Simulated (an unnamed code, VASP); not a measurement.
# Cross-check of VSe2 between VASP and the unnamed code, part 2 of 2

Aim: how closely do two programs agree when they are given the same cell, functional and k mesh?  The cell comes out of the VASP series on this material, whose earlier steps may have relaxed, scaled or displaced it; both programs get it as it stands.

VASP 6.6.1 and the unnamed code.

So far: The structure; VASP: relaxation of cell and atoms, LDA, DFT+U.

## 3. The unnamed code: relaxation of cell and atoms, LDA, DFT+U

Level of this step: the unnamed code beside VASP: Kohn-Sham DFT, plane waves, LDA, DFT+U (unnamed code).

The unnamed code runs on its default PAW (the set named soft_2) files.

The same cell, functional (in two slightly different forms), mesh and smearing now go to the unnamed code, which takes its cutoff from its data sets.

The input, input.yaml:

```yaml
crystal:
  lattice:
    - [3.3961221805, 0.0, 0.0]
    - [-1.6980610902, 2.9411280827, 0.0]
    - [0.0, 0.0, 5.7832862802]
  atoms:
    - { symbol: Se, position: [0.6666666667, 0.3333333333, 0.7376548747] }
    - { symbol: Se, position: [0.3333333333, 0.6666666667, 0.2623451253] }
    - { symbol: V, position: [0.0, 0.0, 0.0], spin: 2.0 }
hamiltonian:
  xc: lda
  pseudopotentials: { kind: paw }
  hubbard: { sites: [{ species: V, l: d, u_eff: 3.25 }] }
magnetization:
  spin_polarized: true
kpoints:
  mp_grid: { grid: [12, 12, 6] }
scf:
  occupations: { method: methfessel_paxton, width: 0.15 }
relax:
  f_tol: 0.01
  max_steps: 60
  cell: { stress_tol: 0.05 }
output:
  forces: true
  stress: true
```

Started as:

```
$ dft run input.yaml --threads 4 --pin off --max-ram 9216MiB --backend cpu --events-out ev --progress --plain --runs-dir out
```

Numbers of over 12 decimals in the logs are rounded to 6 here.

Log:

```text
Se: projections on atomic orbitals take those of the free atom [Ar] 3d10 4s2 4p4, of charge +0.00 (hamiltonian.pseudopotentials.projection_atoms); the dataset's partial waves leave at most 2.3e-6 of an orbital's norm unspanned inside its sphere
V: projections on atomic orbitals take those of the free atom [Ne] 3s2 3p6 3d3 4s2, of charge +0.00 (hamiltonian.pseudopotentials.projection_atoms); the dataset's partial waves leave at most 5.8e-7 of an orbital's norm unspanned inside its sphere
Engine: dft, aarch64-unknown-linux-gnu
Pseudopotentials: kind: paw
Pseudopotential: Se, paw, valence charge 16, recommended cutoff 420 eV (normal), Se.paw
Pseudopotential: V, paw, valence charge 13, recommended cutoff 420 eV (normal), V.paw
Functional definition: SPW92
  exchange = slater_x
  correlation = pw_c
Crystal: 3 atoms, lattice volume = 57.766 Å³
Basis set: ecut = 420 eV, 1135 PW (Γ)
Bands: 29, of which v1, the nominal top of the filled ones, is band 23 counted from 1 (22 counted from 0)
Symmetry: 12 space group operations
Space group: P-3m1 (ITA 164), of the structure as read, at distance tolerance 3.9e-5 Å
Magnetic group: BNS 164.85 (UNI 1315), of the structure as read, at distance tolerance 3.9e-5 Å
k-points: 100 of 864
Non-local potential: Se, projectors of the file, l = 0: 2, l = 1: 2, l = 2: 3, l = 3: 1
Non-local potential: V, projectors of the file, l = 0: 3, l = 1: 2, l = 2: 3, l = 3: 1
PAW form: soft (Blöchl's): semilocal exchange-correlation on the pseudo side does not see the compensation charge
PAW frozen core: Se, regenerated for the run's functional, and the local potential with it (the file was generated under x = pbe(κ = 0.804, μ = 0.219515), c = pbe(β = 0.066725))
PAW frozen core: V, regenerated for the run's functional, and the local potential with it (the file was generated under x = pbe(κ = 0.804, μ = 0.219515), c = pbe(β = 0.066725))
PAW one-centre angular grid: Se, 590 points (default); XC on 64 Gauss nodes
PAW one-centre angular grid: V, 590 points (default); XC on 64 Gauss nodes
Initial density: superposition of atomic densities (chi_scale 0.1, normalization cell, long waves kept (reshape's long-wave potential 0.05 eV rms))
Starting moments: Σ|m| = 2 μB on 1 of 3 sites
Initial wavefunctions: pseudopotential atomic-orbital guess
Functional: x = slater, c = lda
SCF iter   1: F=—  HF=-13627.979073 eV  |F-HF|=—  |Δ(HF+E_count)|=         —  Δρ=9.71e-2 (↑9.71e-2 ↓4.36e-2)  dr2=2.73e1  dr2_m=5.07e-1  M=2.037 μB ∫|m|=2.959 μB  β_m=1.00  ethr=3.10e-3  ⟨swp⟩=4.9  Hψ=20595  notcnv=0
preconditioner: auto → Kerker (q_TF=auto, 2.617 Å⁻¹)  [metal: Δε(μ)=0.008 eV  Ē_g=8.602 eV  σ=0.150 eV  W_gap=0.03  n_scr=22 (ndim 8)  ℏωp=20.1 eV  f_vac=0.005  D(μ)=2.42/eV (n_scr^D=22)]
spin=Collinear: Kerker preconditioning applied to the charge; magnetization (m = ρ↑ − ρ↓) channel mixes plain (no charge-response kernel on spin).
SCF iter   2: F=—  HF=-13626.366188 eV  |F-HF|=—  |Δ(HF+E_count)|=    1.61e0  Δρ=4.28e-2 (↑4.28e-2 ↓2.09e-2)  dr2=2.33e0  dr2_m=2.83e-1  M=1.279 μB ∫|m|=2.472 μB  β_m=0.30  ethr=3.10e-3  ⟨swp⟩=3.0  Hψ=11437  notcnv=0  defer=271
SCF iter   3: F=—  HF=-13626.110439 eV  |F-HF|=—  |Δ(HF+E_count)|=   2.56e-1  Δρ=1.98e-2 (↑1.98e-2 ↓1.73e-2)  dr2=2.13e0  dr2_m=6.11e-2  M=1.400 μB ∫|m|=2.584 μB  β_m=1.00  ethr=3.10e-3  ⟨swp⟩=2.0  Hψ=7259  notcnv=0  defer=259
SCF iter   4: F=—  HF=-13625.690462 eV  |F-HF|=—  |Δ(HF+E_count)|=   4.20e-1  Δρ=1.30e-2 (↑1.30e-2 ↓6.90e-3)  dr2=2.36e-1  dr2_m=2.24e-2  M=1.198 μB ∫|m|=2.440 μB  β_m=0.30  ethr=3.10e-3  ⟨swp⟩=2.9  Hψ=9409  notcnv=0  defer=258
SCF iter   5: F=—  HF=-13625.670950 eV  |F-HF|=—  |Δ(HF+E_count)|=         —  Δρ=5.75e-3 (↑5.75e-3 ↓4.57e-3)  dr2=5.96e-2  dr2_m=5.33e-3  M=1.240 μB ∫|m|=2.459 μB  β_m=1.00  ethr=5.25e-4  ⟨swp⟩=1.6  Hψ=7404  notcnv=0  defer=240
Mixer restart at iter 5: flushing history
SCF iter   6: F=—  HF=-13625.669512 eV  |F-HF|=—  |Δ(HF+E_count)|=   1.44e-3  Δρ=3.54e-3 (↑3.54e-3 ↓3.12e-3)  dr2=4.13e-2  dr2_m=3.00e-4  M=1.238 μB ∫|m|=2.433 μB  β_m=0.30  ethr=1.32e-4  ⟨swp⟩=1.0  Hψ=5597  notcnv=0  defer=240
SCF iter   7: F=—  HF=-13625.665690 eV  |F-HF|=—  |Δ(HF+E_count)|=   3.82e-3  Δρ=3.08e-3 (↑3.08e-3 ↓1.95e-3)  dr2=3.86e-2  dr2_m=5.94e-4  M=1.276 μB ∫|m|=2.449 μB  β_m=1.00  ethr=9.18e-5  ⟨swp⟩=2.0  Hψ=8256  notcnv=0  defer=240
SCF iter   8: F=—  HF=-13625.671985 eV  |F-HF|=—  |Δ(HF+E_count)|=   6.30e-3  Δρ=3.98e-3 (↑3.98e-3 ↓2.82e-3)  dr2=6.54e-2  dr2_m=3.56e-4  M=1.294 μB ∫|m|=2.448 μB  β_m=1.00  ethr=8.58e-5  ⟨swp⟩=1.0  Hψ=5627  notcnv=0  defer=240
SCF iter   9: F=—  HF=-13625.673791 eV  |F-HF|=—  |Δ(HF+E_count)|=   1.81e-3  Δρ=3.96e-3 (↑3.96e-3 ↓3.05e-3)  dr2=5.60e-2  dr2_m=2.51e-4  M=1.301 μB ∫|m|=2.441 μB  β_m=1.00  ethr=8.58e-5  ⟨swp⟩=1.0  Hψ=5597  notcnv=0  defer=240
SCF iter  10: F=—  HF=-13625.670229 eV  |F-HF|=—  |Δ(HF+E_count)|=   3.56e-3  Δρ=1.87e-3 (↑1.62e-3 ↓1.87e-3)  dr2=3.77e-3  dr2_m=6.47e-4  M=1.272 μB ∫|m|=2.406 μB  β_m=0.30  ethr=8.58e-5  ⟨swp⟩=1.0  Hψ=5609  notcnv=0  defer=239
[...]
preconditioner: auto → Kerker (q_TF=auto, 2.611 Å⁻¹)  [metal: Δε(μ)=0.007 eV  Ē_g=9.008 eV  σ=0.100 eV  W_gap=0.02  n_scr=22 (ndim 8)  ℏωp=20.0 eV  f_vac=0.017  D(μ)=1.50/eV (n_scr^D=8)]
spin=Collinear: Kerker preconditioning applied to the charge; magnetization (m = ρ↑ − ρ↓) channel mixes plain (no charge-response kernel on spin).
iter 2 did not close the SCF: its close was put off for a magnetic moment that had not settled (scf_convergence_deferred on its scf_iter line)
SCF iter   2: F=-13625.784050 eV  HF=-13625.784050 eV  |F-HF|=3.54e-8  |Δ(HF+E_count)|=   5.61e-6  Δρ=3.03e-4 (↑3.03e-4 ↓1.29e-4)  dr2=4.53e-5  dr2_m=1.85e-5  M=1.358 μB ∫|m|=2.308 μB  β_m=0.40  ethr=2.22e-7  ⟨swp⟩=1.0  Hψ=12427  notcnv=0
iter 3 did not close the SCF: its close was put off for a magnetic moment that had not settled (scf_convergence_deferred on its scf_iter line)
SCF iter   3: F=-13625.784061 eV  HF=-13625.784069 eV  |F-HF|=7.24e-6  |Δ(HF+E_count)|=   1.90e-5  Δρ=2.43e-4 (↑2.43e-4 ↓8.34e-5)  dr2=3.08e-5  dr2_m=1.17e-5  M=1.357 μB ∫|m|=2.306 μB  β_m=0.38  ethr=1.01e-7  ⟨swp⟩=1.0  Hψ=12417  notcnv=0
SCF iter   4: F=-13625.784083 eV  HF=-13625.784083 eV  |F-HF|=2.33e-7  |Δ(HF+E_count)|=   1.44e-5  Δρ=7.55e-5 (↑7.55e-5 ↓6.59e-5)  dr2=3.66e-6  dr2_m=1.66e-6  M=1.357 μB ∫|m|=2.304 μB  ethr=6.84e-8  ⟨swp⟩=1.0  Hψ=14379  notcnv=0
SCF 2 converged in 4 iterations: F = -13625.784083 eV  dr2 = 3.66e-6
Symmetry: 4 space group operations
k-points: 242 of 864
iter 1 solved again at ethr=8.10e-9 eV; its pass at ethr=2.22e-6 eV (dr2=3.65e-6 eV) is discarded
SCF iter   1: F=—  HF=-13625.784083 eV  |F-HF|=—  |Δ(HF+E_count)|=         —  Δρ=7.51e-5 (↑7.51e-5 ↓6.59e-5)  dr2=3.64e-6  dr2_m=1.65e-6  M=1.357 μB ∫|m|=2.304 μB  ethr=8.10e-9  ⟨swp⟩=1.0  Hψ=66036  notcnv=0
preconditioner: auto → Kerker (q_TF=auto, 2.611 Å⁻¹)  [metal: Δε(μ)=0.009 eV  Ē_g=9.002 eV  σ=0.100 eV  W_gap=0.02  n_scr=22 (ndim 8)  ℏωp=20.0 eV  f_vac=0.017  D(μ)=1.50/eV (n_scr^D=8)]
spin=Collinear: Kerker preconditioning applied to the charge; magnetization (m = ρ↑ − ρ↓) channel mixes plain (no charge-response kernel on spin).
SCF iter   2: F=—  HF=-13625.784083 eV  |F-HF|=—  |Δ(HF+E_count)|=   4.61e-7  Δρ=4.14e-5 (↑4.14e-5 ↓2.26e-5)  dr2=3.91e-6  dr2_m=1.91e-7  M=1.357 μB ∫|m|=2.302 μB  ethr=2.22e-6  ⟨swp⟩=1.0  Hψ=47859  notcnv=0
SCF iter   3: F=—  HF=-13625.784086 eV  |F-HF|=—  |Δ(HF+E_count)|=   2.92e-6  Δρ=8.36e-6 (↑8.36e-6 ↓6.73e-6)  dr2=2.14e-7  dr2_m=6.82e-9  M=1.356 μB ∫|m|=2.302 μB  ethr=1.19e-8  ⟨swp⟩=1.0  Hψ=33610  notcnv=0
SCF iter   4: F=-13625.784086 eV  HF=-13625.784086 eV  |F-HF|=1.02e-9  |Δ(HF+E_count)|=   5.50e-9  Δρ=1.12e-6 (↑1.12e-6 ↓6.78e-7)  dr2=1.98e-9  dr2_m=1.62e-10  M=1.356 μB ∫|m|=2.302 μB  ethr=2.22e-10  ⟨swp⟩=1.0  Hψ=30041  notcnv=0
a single-point calculation of the run's input, under the relaxation's own `scf.mixing.negative_modes` where the relaxation goes by `scf.lower_state_search: light` itself or types `scf.max_iter`, was made at the relaxed geometry, from the atoms, in 47 SCF iterations in all. It converged +0.0 meV from the relaxation's final energy, with moments (-0.17, -0.17, 1.59 Bohr magnetons, atom by atom), which does not count as lower, and the relaxation's result stands. No further magnetic order was relaxed to its end, and one can end lower (see `relax.adjacent_minimum`). Of the state that the single point found these notices stand: [rest of the remark cut]
SCF converged after 7 iterations
Stability not checked: this state was not tested for a lower state beside it, because cold or Methfessel-Paxton smearing, or corrected tetrahedra, fill the levels in a way that the test cannot read (fill_not_monotonic; see scf.lower_state_search)
Magnetization: 1.3558 μB (23.1779 up, 21.8221 down)
Absolute magnetization: 2.2980 μB (∫|ρ↑−ρ↓|, with the PAW one-centre terms)
Spin contamination: 0.2614 ħ² per cell (⟨S²⟩ above its minimum at these occupations)
Per-site moments (μB) at R_I (Å): [(-0.172744, 1.028003), (-0.172744, 1.028003), (1.590755, 1.028003)]
Free energy (F): -13625.759209 eV
Harris-Foulkes:  -13625.759209 eV  (|F-HF|=1.82e-12)
Internal energy: -13625.758771 eV  (E = F + TS)
E sigma→0 (E₀):  -13625.759100 eV
Entropy (-TS):   -0.000438 eV (-0.146 meV/atom)
Fermi energy:    10.522473 eV
--- Per-component energies (eV) ---
  E_band       = -911.611970
  E_kinetic    = 574.738305
  E_local      = -5770.873229  (includes V_loc(G=0)·N_el)
  E_nonlocal   = -1217.406760
  E_hartree    = 2818.747113
  E_xc         = -336.974511
  E_vxc        = -362.434574  (∫ρ·V_xc dr)
  E_hubbard    = 2.664657  (on-site DFT+U / exact-exchange correction)
  E_vhub       = -0.818015  (the Hubbard potential's part of the band-sum identity)
  E_paw        = -4716.207603  (= ΣΔE_a)
  E_vpaw       = 227.688933  (= ΣTr[D̂ρ^β])
  E_aug_tail   = -0.000915  (compensation charges beyond the density's cutoff)
  E_ewald      = -4985.226702
  E_core_change = 4.780874  (= ΣΔE_core)
  E_smearing   = -0.000438  (= −TS)
  E_closure    = -0.000000  (closes the sum)
  Σ components = -13625.759209   (vs F -13625.759209, Δ=0.00e0)
--- Forces (eV/Å), atoms counted from 1 ---
  atom   1  Se    -0.00000000     0.00000000    -0.00099034
  atom   2  Se     0.00000000    -0.00000000     0.00099034
  atom   3  V      0.00000000     0.00000000     0.00000000
  max |Σ_I F_I| component: 7.23e-20 eV/Å
--- Stress (GPa, compression-positive) ---
       -0.020186       0.000000      -0.000000
        0.000000      -0.020186      -0.000000
       -0.000000      -0.000000       0.026807
  P = ⅓ Tr σ = -0.0045 GPa (-0.045 kbar)
--- Relaxed structure (4 steps of the walk, 3 accepted, 1 SCFs on fresh bases) ---
  F+E_penalty+E_count = -13625.75920921 eV   max|allowed force component| = 9.903e-4 eV/Å   (the final SCF, on the basis selected at the relaxed cell)
  cell:  # Å, volume = 58.6098 Å³
    - [3.410459, -2.8989277276769248e-11, 1.2966786965267764e-18]
    - [-1.705230, 2.953544, 1.2966786965458666e-18]
    - [2.2081255375851916e-18, 3.824585620550356e-18, 5.818539]
  atoms:
    - { symbol: Se, position: [0.666667, 0.333333, 0.737456] }
    - { symbol: Se, position: [0.333333, 0.666667, 0.262544] }
    - { symbol: V, position: [0, 0, 0] }
```

Wall time 95 s (4 threads of Arm Neoverse V1, shared host); peak memory 2.3 GiB; 6.1 min of CPU time.

## 4. Differences

Known differences besides the PAW data sets themselves: U acts on the PAW sphere in VASP and on atomic orbitals in the unnamed code, so only states and trends compare; the two LDA forms differ slightly; both relaxations stop at a tolerance, which leaves soft axes loose, and VASP keeps its plane-wave basis; the data sets hold 45 valence electrons in the unnamed code (default PAW (the set named soft_2) files) and 25 in VASP; the cutoff is 420 eV in the unnamed code and 450 eV in VASP; the unnamed code makes its cores anew for this functional, VASP keeps those of its LDA data sets; the unnamed code adds a Pulay correction to the stress that steers its cell, VASP none; site moments are counted in spheres of each program's own size. Total energies have different zeros and are not compared.

The two programs side by side:

| quantity | unnamed code | VASP | difference |
| --- | --- | --- | --- |
| volume (Å³) | 58.61 | 57.69 | +1.59 % |
| edge a after relaxation, in the typed setting (Å) | 3.410 | 3.398 | +0.38 % |
| edge c after relaxation, in the typed setting (Å) | 5.819 | 5.771 | +0.83 % |
| total moment (μB) | 1.36 | 1.07 | +0.29 |
| moment on V3 (μB) | 1.59 | 1.28 | +0.31 |
| moment on Se1 (μB) | -0.17 | -0.12 | -0.05 |
| moment on Se2 (μB) | -0.17 | -0.12 | -0.05 |

By their total or site moments the two runs ended in different magnetic states; the other differences may follow from that, so they don't measure the programs' precision. The walks stopped with 0.00 GPa left in the unnamed code and 0.00 GPa in VASP; each walk ends within a tolerance, so the volume difference is uncertain by about these residues over the bulk modulus, most in soft cells.

A further unnamed-code single point at VASP's end cell gives 1.37 GPa where VASP has 0.00 GPa.

## 5. Looking for the cause

The difference is large enough to ask for its cause, so further runs change the set-up of one program at a time, as the table lists.

| run | difference in moment on V3 (μB) |
| --- | --- |
| as above | 0.31 |
| a start from the moments at which VASP ended, with the unnamed code's search for lower states switched off | 0.21 |

## 6. Results

- difference in moment on V3 (relaxation of cell and atoms, LDA, DFT+U): 0.31 μB

What this shows: The difference in moment on V3 is 0.31 μB (relaxation of cell and atoms, LDA, DFT+U). The runs ended with unlike moments, so this pair says little about numerical agreement. A pressure difference of 1.37 GPa at VASP's end cell goes with 1.6 % of volume. For relaxation of cell and atoms, LDA, DFT+U: a start from the moments at which VASP ended, with the unnamed code's search for lower states switched off cuts the difference in moment on V3 from 0.31 to 0.21 μB; whether that points to the cause isn't shown, since only the unnamed code's side was varied. In the unnamed code the state reached from VASP's moments (total 1.20 μB) lies 32 meV/atom above the first one. How closely two codes agree says nothing of how well the functional describes the real material.

[Lines on the potential files, build, host, timing and source positions are cut from VASP's logs without a mark.]

[Logs are printed without paths, hosts, clocks, repeated set-up lines and the standing remarks that a program may print on its own settings, such as how far it seeks lower states.]

[Hosts, paths, dates, database ids (printed as entryN), source tags and the programs' standing remarks are cut or masked in the printed files.]
